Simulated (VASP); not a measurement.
# Hf₂Si₃: core-level shifts with a core hole

Hf₂Si₃, slab, 40 atoms in the cell. LDA, core levels, final state with a core hole; PAW potentials Si, Hf_pv (LDA set).

Element with the hole: Si; Shell: 2p; Electrons taken from the shell: 0.25; Excited electron: added to the valence; Cell repeated: 2 × 2 × 1.

## Input

INCAR:
```
GGA = CA
PREC = Accurate
ENCUT = 300
EDIFF = 1E-5
LREAL = Auto
LASPH = True
ALGO = Normal
NELM = 120
LWAVE = False
LCHARG = False
ISMEAR = 0
SIGMA = 0.05
ICORELEVEL = 2
CLNT = 1
CLN = 2
CLL = 1
CLZ = 0.25
NBANDS = 156
```

KPOINTS:
```
k-points
0
Gamma
  2 2 1
```

POSCAR.step1:
```
Hf2Si3
1.0
    7.2820000000      0.0000000000      0.0000000000
    0.0000000000      7.3440000000      0.0000000000
    0.0000000000      0.0000000000     25.3738400000
Si Si Hf
1 23 16
Direct
    0.1250000000      0.0000000000      0.5000000000
    0.1250000000      0.0000000000      0.3225680465
    0.1250000000      0.5000000000      0.3225680465
    0.6250000000      0.0000000000      0.3225680465
    0.6250000000      0.5000000000      0.3225680465
    0.3750000000      0.0000000000      0.3903252326
    0.3750000000      0.5000000000      0.3903252326
    0.8750000000      0.0000000000      0.3903252326
    0.8750000000      0.5000000000      0.3903252326
    0.1250000000      0.5000000000      0.5000000000
    0.6250000000      0.0000000000      0.5000000000
    0.6250000000      0.5000000000      0.5000000000
    0.3750000000      0.2500000000      0.5000000000
    0.3750000000      0.7500000000      0.5000000000
    0.8750000000      0.2500000000      0.5000000000
    0.8750000000      0.7500000000      0.5000000000
    0.1250000000      0.2500000000      0.6096747674
    0.1250000000      0.7500000000      0.6096747674
    0.6250000000      0.2500000000      0.6096747674
    0.6250000000      0.7500000000      0.6096747674
    0.3750000000      0.2500000000      0.6774319535
    0.3750000000      0.7500000000      0.6774319535
    0.8750000000      0.2500000000      0.6774319535
    0.8750000000      0.7500000000      0.6774319535
    0.3750000000      0.2500000000      0.2955800147
    0.3750000000      0.7500000000      0.2955800147
    0.8750000000      0.2500000000      0.2955800147
    0.8750000000      0.7500000000      0.2955800147
    0.1250000000      0.2500000000      0.4173132644
    0.1250000000      0.7500000000      0.4173132644
    0.6250000000      0.2500000000      0.4173132644
    0.6250000000      0.7500000000      0.4173132644
    0.3750000000      0.0000000000      0.5826867356
    0.3750000000      0.5000000000      0.5826867356
    0.8750000000      0.0000000000      0.5826867356
    0.8750000000      0.5000000000      0.5826867356
    0.1250000000      0.0000000000      0.7044199853
    0.1250000000      0.5000000000      0.7044199853
    0.6250000000      0.0000000000      0.7044199853
    0.6250000000      0.5000000000      0.7044199853
```

POSCAR.step2:
```
Hf2Si3
1.0
    7.2820000000      0.0000000000      0.0000000000
    0.0000000000      7.3440000000      0.0000000000
    0.0000000000      0.0000000000     25.3738400000
Si Si Hf
1 23 16
Direct
    0.3750000000      0.0000000000      0.3903252326
    0.1250000000      0.0000000000      0.3225680465
    0.1250000000      0.5000000000      0.3225680465
    0.6250000000      0.0000000000      0.3225680465
    0.6250000000      0.5000000000      0.3225680465
    0.3750000000      0.5000000000      0.3903252326
    0.8750000000      0.0000000000      0.3903252326
    0.8750000000      0.5000000000      0.3903252326
    0.1250000000      0.0000000000      0.5000000000
    0.1250000000      0.5000000000      0.5000000000
    0.6250000000      0.0000000000      0.5000000000
    0.6250000000      0.5000000000      0.5000000000
    0.3750000000      0.2500000000      0.5000000000
    0.3750000000      0.7500000000      0.5000000000
    0.8750000000      0.2500000000      0.5000000000
    0.8750000000      0.7500000000      0.5000000000
    0.1250000000      0.2500000000      0.6096747674
    0.1250000000      0.7500000000      0.6096747674
    0.6250000000      0.2500000000      0.6096747674
    0.6250000000      0.7500000000      0.6096747674
    0.3750000000      0.2500000000      0.6774319535
    0.3750000000      0.7500000000      0.6774319535
    0.8750000000      0.2500000000      0.6774319535
    0.8750000000      0.7500000000      0.6774319535
    0.3750000000      0.2500000000      0.2955800147
    0.3750000000      0.7500000000      0.2955800147
    0.8750000000      0.2500000000      0.2955800147
    0.8750000000      0.7500000000      0.2955800147
    0.1250000000      0.2500000000      0.4173132644
    0.1250000000      0.7500000000      0.4173132644
    0.6250000000      0.2500000000      0.4173132644
    0.6250000000      0.7500000000      0.4173132644
    0.3750000000      0.0000000000      0.5826867356
    0.3750000000      0.5000000000      0.5826867356
    0.8750000000      0.0000000000      0.5826867356
    0.8750000000      0.5000000000      0.5826867356
    0.1250000000      0.0000000000      0.7044199853
    0.1250000000      0.5000000000      0.7044199853
    0.6250000000      0.0000000000      0.7044199853
    0.6250000000      0.5000000000      0.7044199853
```

POSCAR.step3:
```
Hf2Si3
1.0
    7.2820000000      0.0000000000      0.0000000000
    0.0000000000      7.3440000000      0.0000000000
    0.0000000000      0.0000000000     25.3738400000
Si Si Hf
1 23 16
Direct
    0.1250000000      0.0000000000      0.3225680465
    0.1250000000      0.5000000000      0.3225680465
    0.6250000000      0.0000000000      0.3225680465
    0.6250000000      0.5000000000      0.3225680465
    0.3750000000      0.0000000000      0.3903252326
    0.3750000000      0.5000000000      0.3903252326
    0.8750000000      0.0000000000      0.3903252326
    0.8750000000      0.5000000000      0.3903252326
    0.1250000000      0.0000000000      0.5000000000
    0.1250000000      0.5000000000      0.5000000000
    0.6250000000      0.0000000000      0.5000000000
    0.6250000000      0.5000000000      0.5000000000
    0.3750000000      0.2500000000      0.5000000000
    0.3750000000      0.7500000000      0.5000000000
    0.8750000000      0.2500000000      0.5000000000
    0.8750000000      0.7500000000      0.5000000000
    0.1250000000      0.2500000000      0.6096747674
    0.1250000000      0.7500000000      0.6096747674
    0.6250000000      0.2500000000      0.6096747674
    0.6250000000      0.7500000000      0.6096747674
    0.3750000000      0.2500000000      0.6774319535
    0.3750000000      0.7500000000      0.6774319535
    0.8750000000      0.2500000000      0.6774319535
    0.8750000000      0.7500000000      0.6774319535
    0.3750000000      0.2500000000      0.2955800147
    0.3750000000      0.7500000000      0.2955800147
    0.8750000000      0.2500000000      0.2955800147
    0.8750000000      0.7500000000      0.2955800147
    0.1250000000      0.2500000000      0.4173132644
    0.1250000000      0.7500000000      0.4173132644
    0.6250000000      0.2500000000      0.4173132644
    0.6250000000      0.7500000000      0.4173132644
    0.3750000000      0.0000000000      0.5826867356
    0.3750000000      0.5000000000      0.5826867356
    0.8750000000      0.0000000000      0.5826867356
    0.8750000000      0.5000000000      0.5826867356
    0.1250000000      0.0000000000      0.7044199853
    0.1250000000      0.5000000000      0.7044199853
    0.6250000000      0.0000000000      0.7044199853
    0.6250000000      0.5000000000      0.7044199853
```

Commands (each step's output is kept before the next begins):
```
cat potpaw_LDA.64/Si/POTCAR potpaw_LDA.64/Si/POTCAR potpaw_LDA.64/Hf_pv/POTCAR > POTCAR
cp POSCAR.step1 POSCAR
mpirun -np 4 vasp_std > vasp.out
rm WAVECAR CHG
cp POSCAR.step2 POSCAR
mpirun -np 4 vasp_std > vasp.out
rm WAVECAR CHG
cp POSCAR.step3 POSCAR
mpirun -np 4 vasp_std > vasp.out
```

## Result

Si 2p binding energy by site (the hole sits on the first atom of each POSCAR):

| Site | Against the first (eV) |
|---|---|
| first atom of POSCAR.step1 | 0.00 |
| first atom of POSCAR.step2 | 0.00 |
| first atom of POSCAR.step3 | -0.11 |

VASP 6.6.1 took 1263 s on 4 cores (Intel Xeon Platinum 8259CL @ 2.50GHz (Skylake/Cascade Lake)), a shared host.
